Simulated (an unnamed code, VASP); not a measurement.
# TiB2 in two plane-wave programs, part 2 of 2

Wanted: the spread between two codes on one cell, functional and k mesh. The structure shown comes from an earlier run, which isn't shown and may have moved the atoms alone.

VASP 6.6.1 and the unnamed code.

So far: Starting point; the unnamed code: elastic constants, PBE.

**3. VASP: elastic constants, PBE**

Level of this step: PBE; plane waves and PAW (Ti_sv, B) (VASP).

The same cell, functional, mesh and smearing now go to VASP, with its own data sets.

Lines of VASP's logs that name or quote its potential files are left out.

INCAR

```
SYSTEM = TiB2
PREC = Accurate
ENCUT = 500
EDIFF = 1E-08
NELM = 120
ISMEAR = 1
SIGMA = 0.25
LREAL = .FALSE.
ALGO = Normal
GGA = PE
NBANDS = 15
LASPH = .TRUE.
LORBIT = 11
LWAVE = .FALSE.
LCHARG = .FALSE.
ISIF = 3
IBRION = 6
NFREE = 2
POTIM = 0.015
NSW = 1
GGA_COMPAT = .FALSE.
KPAR = 2
```

POSCAR

```
TiB2
1.0
    3.0321306140      0.0000000000      0.0000000000
   -1.5160653070      2.6259021393      0.0000000000
    0.0000000000      0.0000000000      3.2237409487
Ti B
1 2
Direct
    0.0000000000      0.0000000000      0.0000000000
    0.3333333333      0.6666666667      0.5000000000
    0.6666666667      0.3333333333      0.5000000000
```

KPOINTS

```
Automatic mesh
0
Gamma
24 24 18
0 0 0
```

Potentials, in the order of the species: Ti_sv and B (PBE family, release 64).

Launch:

```
$ mpirun -np 2 vasp_std
```

Numbers of over 12 decimals in the logs are rounded to 6 here.

Log:

```text
[banner, memory and clock lines left out]
running    2 mpi-ranks, on    1 nodes
 distrk:  each k-point on    1 cores,    2 groups
 distr:  one band on    1 cores,    1 groups

 POSCAR found type information on POSCAR TiB
 POSCAR found :  2 types and       3 ions
 LDA part: xc-table for (Slater+PW92), standard interpolation
 POSCAR, INCAR and KPOINTS ok, starting setup
 FFT: planning ... GRIDC
 FFT: planning ... GRID_SOFT
 FFT: planning ... GRID
 WAVECAR not read
 entering main loop
       N       E                     dE             d eps       ncg     rms          rms(c)
DAV:   1     0.121652721314E+03    0.12165E+03   -0.89049E+03 18321   0.134E+03
DAV:   2    -0.219157412948E+02   -0.14357E+03   -0.13897E+03 19280   0.353E+02
DAV:   3    -0.293821659012E+02   -0.74664E+01   -0.73975E+01 26516   0.785E+01
DAV:   4    -0.295744567633E+02   -0.19229E+00   -0.19215E+00 22255   0.112E+01
DAV:   5    -0.295800361429E+02   -0.55794E-02   -0.55792E-02 27131   0.160E+00    0.167E+01
DAV:   6    -0.244272301758E+02    0.51528E+01   -0.21799E+01 25881   0.516E+01    0.378E+00
DAV:   7    -0.244277770008E+02   -0.54683E-03   -0.12594E+00 19583   0.128E+01    0.335E+00
DAV:   8    -0.244304335145E+02   -0.26565E-02   -0.90258E-02 30595   0.261E+00    0.837E-01
DAV:   9    -0.244292704687E+02    0.11630E-02   -0.36917E-02 22924   0.257E+00    0.252E-01
DAV:  10    -0.244287380352E+02    0.53243E-03   -0.33612E-03 24088   0.735E-01    0.674E-02
DAV:  11    -0.244287546084E+02   -0.16573E-04   -0.34922E-04 26253   0.213E-01    0.611E-02
DAV:  12    -0.244287346374E+02    0.19971E-04   -0.96070E-05 21236   0.130E-01    0.116E-02
DAV:  13    -0.244287344252E+02    0.21217E-06   -0.43483E-06 22955   0.190E-02    0.280E-03
DAV:  14    -0.244287343766E+02    0.48611E-07   -0.46951E-07 22326   0.606E-03    0.722E-04
DAV:  15    -0.244287343977E+02   -0.21111E-07   -0.71994E-08 26172   0.180E-03    0.489E-04
DAV:  16    -0.244287344071E+02   -0.93523E-08   -0.28599E-09 11035   0.527E-04
   1 F= -.24428734E+02 E0= -.24428949E+02  d E =0.643914E-03
[... from here on, the cycles between the ionic steps are left out ...]
   2 F= -.24417640E+02 E0= -.24417881E+02  d E =0.722072E-03
   3 F= -.24416194E+02 E0= -.24416411E+02  d E =0.651175E-03
  13 F= -.24424060E+02 E0= -.24424278E+02  d E =0.656135E-03
  14 F= -.24427133E+02 E0= -.24427348E+02  d E =0.644360E-03
  15 F= -.24427133E+02 E0= -.24427348E+02  d E =0.644360E-03
  16 F= -.24427104E+02 E0= -.24427316E+02  d E =0.635348E-03
  17 F= -.24427104E+02 E0= -.24427316E+02  d E =0.635347E-03
  18 F= -.24426596E+02 E0= -.24426816E+02  d E =0.660113E-03
  19 F= -.24426596E+02 E0= -.24426816E+02  d E =0.660112E-03
  20 F= -.24427648E+02 E0= -.24427864E+02  d E =0.646887E-03
 Finite differences progress:
  Degree of freedom:  10/ 10
  Displacement:        1/  2
  Total:              19/ 20
 bond charge predicted
       N       E                     dE             d eps       ncg     rms          rms(c)
DAV:   1    -0.244290128554E+02   -0.13646E-02   -0.64132E-01 29841   0.449E+00    0.187E-01
DAV:   2    -0.244279763526E+02    0.10365E-02   -0.62533E-03 37485   0.678E-01    0.941E-02
DAV:   3    -0.244276415082E+02    0.33484E-03   -0.99537E-04 37170   0.207E-01    0.192E-02
DAV:   4    -0.244276475424E+02   -0.60342E-05   -0.99210E-05 36155   0.107E-01    0.754E-03
DAV:   5    -0.244276481646E+02   -0.62219E-06   -0.24148E-06 38434   0.136E-02    0.262E-03
DAV:   6    -0.244276482274E+02   -0.62779E-07   -0.13810E-07 37765   0.494E-03    0.473E-04
DAV:   7    -0.244276482292E+02   -0.18883E-08   -0.12354E-08 28268   0.113E-03
  21 F= -.24427648E+02 E0= -.24427864E+02  d E =0.646894E-03
 Finite differences progress:
  Degree of freedom:  10/ 10
  Displacement:        2/  2
  Total:              20/ 20
```

OUTCAR, selected parts (step 3):

```text
ion  position               nearest neighbor table
   1  0.000  0.000  0.000-   2 2.38   3 2.38   2 2.38   3 2.38   2 2.38   2 2.38   3 2.38   3 2.38
                             3 2.38   3 2.38   2 2.38   2 2.38
   2  0.333  0.667  0.500-   3 1.75   3 1.75   3 1.75   1 2.38   1 2.38   1 2.38   1 2.38   1 2.38
                             1 2.38
   3  0.667  0.333  0.500-   2 1.75   2 1.75   2 1.75   1 2.38   1 2.38   1 2.38   1 2.38   1 2.38
                             1 2.38

  LATTYP: Found a hexagonal cell.
 ALAT       =     3.0321306140
 C/A-ratio  =     1.0631932984

 Subroutine GETGRP returns: Found 24 space group operations
 (whereof 24 operations were pure point group operations)

The static configuration has the point symmetry D_6h.

 Found    610 irreducible k-points:

   k-points           NKPTS =    610   k-points in BZ     NKDIM =    610   number of bands    NBANDS=     15

   dimension x,y,z NGX =    24 NGY =   24 NGZ =   24
   dimension x,y,z NGXF=    48 NGYF=   48 NGZF=   48

   ENCUT  =  500.0 eV  36.75 Ry    6.06 a.u.   5.53  5.53  5.88*2*pi/ulx,y,z

   NELECT =      18.0000    total number of electrons

 k-points in reciprocal lattice and weights: Automatic mesh
   0.00000000  0.00000000  0.00000000       0.000
   0.04166667  0.00000000  0.00000000       0.001
   0.08333333  0.00000000  0.00000000       0.001
   0.12500000  0.00000000  0.00000000       0.001
   0.16666667  0.00000000  0.00000000       0.001
   0.20833333 -0.00000000  0.00000000       0.001
   0.25000000  0.00000000  0.00000000       0.001
   0.29166667  0.00000000  0.00000000       0.001
   0.33333333  0.00000000  0.00000000       0.001
[...]
14      15.7401      0.00000
    ...

 k-point     2 :       0.0417    0.0000    0.0000
  band No.  band energies     occupation
    ...
      5      -3.4749      2.00000
      6       7.2791      2.00000
      7       7.3723      2.00000
      8       7.6574      2.00000
      9       7.9126      2.00000
     10      11.8737     -0.00000
     11      11.9436     -0.00000
     12      13.4994     -0.00000
     13      13.5202     -0.00000
     14      15.8987      0.00000
    ...

 k-point     3 :       0.0833    0.0000    0.0000
  band No.  band energies     occupation
    ...
      5      -3.3748      2.00000
      6       6.9935      2.00000
      7       7.3539      2.00000
      8       7.5819      2.00000
      9       7.9597      2.00000
     10      11.8443     -0.00000
     11      12.1136     -0.00000
     12      13.1410     -0.00000
     13      13.2290     -0.00000
     14      16.2341      0.00000
    ...

 k-point     4 :       0.1250    0.0000    0.0000
  band No.  band energies     occupation
    ...
      5      -3.2098      2.00000
      6       6.5554      2.00000
      7       7.3201      2.00000
      8       7.4713      2.00000
      9       8.0315      2.00000
     10      11.7980     -0.00000
     11      12.3684     -0.00000
     12      12.7452     -0.00000
     13      12.9359     -0.00000
     14      16.5605      0.00000
    ...

  Total        0.0277547      0.0277547      0.0310548      0.0000000      0.0000000      0.0000000
  in kB        1.7324477      1.7324477      1.9384447      0.0000000      0.0000000      0.0000000
  external PRESSURE =       1.8011134 kB  Pullay stress =       0.0000000 kB

  energy-cutoff  :      500.00
  volume of cell :       25.67
      direct lattice vectors                 reciprocal lattice vectors
     3.032130614  0.000000000  0.000000000     0.329801096  0.190410752  0.000000000
    -1.516065307  2.625902139  0.000000000     0.000000000  0.380821503  0.000000000
     0.000000000  0.000000000  3.223740949     0.000000000  0.000000000  0.310198622

 POSITION                                       TOTAL-FORCE (eV/Angst)
 -----------------------------------------------------------------------------------
      0.00000      0.00000      0.00000         0.000000     -0.000000     -0.108485
     -0.00000      1.75060      1.59687         0.000000     -0.000000      0.144828
      1.51607      0.87530      1.61187        -0.000000      0.000000     -0.036343
 -----------------------------------------------------------------------------------
    total drift:                               -0.000000     -0.000000      0.000019

  FREE ENERGIE OF THE ION-ELECTRON SYSTEM (eV)
  ---------------------------------------------------
  free  energy   TOTEN  =       -24.4276482292 eV

  energy  without entropy=      -24.4282951232  energy(sigma->0) =      -24.42786386

  SYMMETRIZED ELASTIC MODULI (kBar)
 Direction    XX          YY          ZZ          XY          YZ          ZX
 --------------------------------------------------------------------------------
 XX        6555.8077    636.6195   1030.6638      0.0000     -0.0000      0.0000
 YY         636.6195   6555.8077   1030.6638      0.0000     -0.0000      0.0000
 ZZ        1030.6638   1030.6638   4515.4861      0.0000     -0.0000      0.0000
 XY           0.0000      0.0000      0.0000   2959.5941      0.0000     -0.0000
 YZ           0.0000     -0.0000     -0.0000      0.0000   2591.1281      0.0000
 ZX           0.0000     -0.0000      0.0000      0.0000      0.0000   2591.1279
 --------------------------------------------------------------------------------

 Eigenvectors and eigenvalues of the dynamical matrix
 ----------------------------------------------------

   1 f  =   26.433941 THz   166.089349 2PiTHz  881.741356 cm-1   109.321946 meV
             X         Y         Z           dx          dy          dz
      0.000000  0.000000  0.000000    -0.000000    0.000000   -0.000000
     -0.000000  1.750601  1.611870     0.707107    0.000004    0.000000
      1.516065  0.875301  1.611870    -0.707107   -0.000004    0.000000

   2 f  =   26.433941 THz   166.089349 2PiTHz  881.741356 cm-1   109.321946 meV
             X         Y         Z           dx          dy          dz
      0.000000  0.000000  0.000000    -0.000000   -0.000000    0.000000
     -0.000000  1.750601  1.611870     0.000004   -0.707107    0.000000
      1.516065  0.875301  1.611870    -0.000004    0.707107   -0.000000

   3 f  =   16.523275 THz   103.818798 2PiTHz  551.157124 cm-1    68.334743 meV
             X         Y         Z           dx          dy          dz
      0.000000  0.000000  0.000000     0.000000    0.000000    0.000000
     -0.000000  1.750601  1.611870    -0.000000   -0.000000   -0.707107
      1.516065  0.875301  1.611870    -0.000000   -0.000000    0.707107

   4 f  =   15.409520 THz    96.820867 2PiTHz  514.006245 cm-1    63.728623 meV
             X         Y         Z           dx          dy          dz
      0.000000  0.000000  0.000000     0.000000    0.000000    0.557953
     -0.000000  1.750601  1.611870    -0.000000   -0.000000   -0.586808
      1.516065  0.875301  1.611870    -0.000000   -0.000000   -0.586808

   5 f  =   15.282074 THz    96.020101 2PiTHz  509.755110 cm-1    63.201550 meV
             X         Y         Z           dx          dy          dz
      0.000000  0.000000  0.000000     0.557743   -0.000008   -0.000000
     -0.000000  1.750601  1.611870    -0.586909    0.000009    0.000000
      1.516065  0.875301  1.611870    -0.586909    0.000009    0.000000

   6 f  =   15.282074 THz    96.020101 2PiTHz  509.755110 cm-1    63.201550 meV
             X         Y         Z           dx          dy          dz
      0.000000  0.000000  0.000000     0.000008    0.557743   -0.000000
     -0.000000  1.750601  1.611870    -0.000009   -0.586909    0.000000
      1.516065  0.875301  1.611870    -0.000009   -0.586909    0.000000

   7 f/i=    0.000366 THz     0.002297 2PiTHz    0.012196 cm-1     0.001512 meV
             X         Y         Z           dx          dy          dz
      0.000000  0.000000  0.000000     0.064978   -0.827467   -0.000000
     -0.000000  1.750601  1.611870     0.030875   -0.393173   -0.000000
      1.516065  0.875301  1.611870     0.030875   -0.393173   -0.000000

   8 f/i=    0.000366 THz     0.002297 2PiTHz    0.012196 cm-1     0.001512 meV
             X         Y         Z           dx          dy          dz
      0.000000  0.000000  0.000000    -0.827467   -0.064978   -0.000000
     -0.000000  1.750601  1.611870    -0.393173   -0.030875   -0.000000
      1.516065  0.875301  1.611870    -0.393173   -0.030875   -0.000000

   9 f/i=    0.003543 THz     0.022264 2PiTHz    0.118195 cm-1     0.014654 meV
             X         Y         Z           dx          dy          dz
      0.000000  0.000000  0.000000     0.000000   -0.000000    0.829872
     -0.000000  1.750601  1.611870     0.000000   -0.000000    0.394533
      1.516065  0.875301  1.611870     0.000000   -0.000000    0.394533

 ELASTIC MODULI CONTR FROM IONIC RELAXATION (kBar)
 Direction    XX          YY          ZZ          XY          YZ          ZX
 --------------------------------------------------------------------------------
 XX         -39.2276     39.2276      0.0000      0.0000      0.0000      0.0000
 YY          39.2276    -39.2276      0.0000     -0.0000     -0.0000      0.0000
 ZZ           0.0000      0.0000      0.0000      0.0000      0.0000      0.0000
 XY           0.0000     -0.0000      0.0000    -39.2276     -0.0000      0.0000
 YZ           0.0000     -0.0000      0.0000     -0.0000     -0.0000      0.0000
 ZX           0.0000      0.0000      0.0000      0.0000      0.0000      0.0000
 --------------------------------------------------------------------------------

 TOTAL ELASTIC MODULI (kBar)
 Direction    XX          YY          ZZ          XY          YZ          ZX
 --------------------------------------------------------------------------------
 XX        6516.5801    675.8471   1030.6638      0.0000     -0.0000      0.0000
 YY         675.8471   6516.5801   1030.6638     -0.0000     -0.0000      0.0000
 ZZ        1030.6638   1030.6638   4515.4861      0.0000     -0.0000      0.0000
 XY           0.0000     -0.0000      0.0000   2920.3665      0.0000     -0.0000
 YZ           0.0000     -0.0000     -0.0000      0.0000   2591.1281      0.0000
 ZX           0.0000     -0.0000      0.0000      0.0000      0.0000   2591.1279
 --------------------------------------------------------------------------------

 total charge
# of ion       s       p       d       tot
------------------------------------------
    1        2.176   6.209   2.035  10.420
    2        0.686   1.323   0.000   2.010
    3        0.686   1.323   0.000   2.010
--------------------------------------------------
tot          3.549   8.856   2.035  14.439

[... 2 further parts left out ...]
```

Levels, forces or a CONTCAR printed for this step are those of its last displaced cell, not of the structure at rest.

**4. Side by side**

Known differences besides the potentials themselves: the cutoff is 420 eV in the unnamed code and 500 eV in VASP; VASP takes each elastic constant from one size of strain, the unnamed code from those that its log lists. Total energies have different zeros and are not compared.

Compared:

| quantity | unnamed code | VASP | difference |
| --- | --- | --- | --- |
| C11 (GPa) | 650.7 | 651.7 | -0.15 % |
| C22 (GPa) | 650.7 | 651.7 | -0.15 % |
| C33 (GPa) | 451.6 | 451.6 | +0.01 % |
| C12 (GPa) | 67.1 | 67.6 | -0.68 % |
| C13 (GPa) | 102.8 | 103.1 | -0.21 % |
| C23 (GPa) | 102.8 | 103.1 | -0.21 % |
| C44 (GPa) | 258.3 | 259.1 | -0.30 % |
| C55 (GPa) | 258.3 | 259.1 | -0.30 % |
| C66 (GPa) | 291.8 | 292.0 | -0.08 % |

**5. Outcome**

| Quantity | Value |
| --- | --- |
| difference in C12 (elastic constants, PBE) | -0.68 % |

**Reading.** The difference in C12 is -0.68 % (elastic constants, PBE), within the 5 % picked in this series as the mark of a large difference. How closely two codes agree says nothing of how well the functional describes the real material.

[Lines on the potential files, build, host, timing and source positions are cut from VASP's logs without a mark.]

[Logs are printed without paths, hosts, clocks, repeated set-up lines and the standing remarks that a program may print on its own settings, such as how far it seeks lower states.]

[Hosts, paths, dates, database ids (printed as entryN), source tags and the programs' standing remarks are cut or masked in the printed files.]

[VASP runs that did not converge can be left out without a line of their own.]
